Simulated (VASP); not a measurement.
Crystal: SrGaSnH.

```
Sn Sr Ga H
1.0
     4.48290    0.00000    0.00000
    -2.24145    3.88231    0.00000
     0.00000    0.00000    5.19120
Sn Sr Ga H
1 1 1 1
Direct
  0.33333 0.66667 0.45210
  0.00000 0.00000 0.00000
  0.66667 0.33333 0.60060
  0.66667 0.33333 0.93660
```

| Item | Value |
| --- | --- |
| Program | VASP 6.6.1 |
| Task | relaxation of cell and atoms |
| Functional | r2SCAN |
| Dispersion | D4 |
| Potentials or basis | VASP PAW PBE potentials, release 64 (Sn_d, Sr_sv, Ga_d, H) |
| Cutoff | 600 eV |
| k mesh | 7 × 7 × 5 |
| Occupations | gaussian, width 0.05 eV |
| Spin | no spin polarisation |

At the start: pressure -1.6 GPa; volume 22.59 Å³/atom.

Question: How do energy, volume and symmetry change on relaxing?

Answer: Over 11 steps the energy falls by 4.5 meV/atom and the volume is 21.82 Å³/atom (-3.4 %); space group P3m1 (No. 156, to 0.05 Å).

Step by step:
| step | energy change (eV) | largest force (eV/Å) | pressure (GPa) | volume (Å³) |
| --- | --- | --- | --- | --- |
| 1 | 0.0000 | 0.1456 | -1.64 | 90.35 |
| 2 | -0.0172 | 0.0497 | 0.02 | 87.35 |
| 3 | -0.0172 | 0.0491 | 0.00 | 87.37 |
| 4 | -0.0176 | 0.0415 | -0.01 | 87.35 |
| 5 | -0.0179 | 0.0283 | -0.01 | 87.31 |
| 6 | -0.0180 | 0.0182 | 0.02 | 87.27 |
| 7 | -0.0180 | 0.0153 | 0.03 | 87.25 |
| 8 | -0.0181 | 0.0116 | -0.02 | 87.31 |
| 9 | -0.0181 | 0.0096 | -0.04 | 87.35 |
| 10 | -0.0181 | 0.0042 | 0.06 | 87.28 |
| 11 | -0.0181 | 0.0028 | 0.00 | 87.30 |

Final structure:
```yaml
crystal:
  lattice:
    - [4.43596, 0.00000, 0.00000]
    - [-2.21798, 3.84166, 0.00000]
    - [0.00000, 0.00000, 5.12265]
  atoms:
    - { symbol: Sn, position: [0.33333, 0.66667, 0.45453] }
    - { symbol: Sr, position: [0.00000, 0.00000, 0.00224] }
    - { symbol: Ga, position: [0.66667, 0.33333, 0.59871] }
    - { symbol: H, position: [0.66667, 0.33333, 0.93382] }
```

Caveat: the PAW data sets were made with another functional, which shifts forces and pressure a little.

The r2SCAN+D4 cell relaxation behind this (4 atoms in its input) took 19 min on one MPI rank of Intel Xeon Platinum 8488C (Sapphire Rapids). Launch command: `mpirun -np 1 vasp_std > vasp.out`. The host was shared with other jobs, which can slow a run.
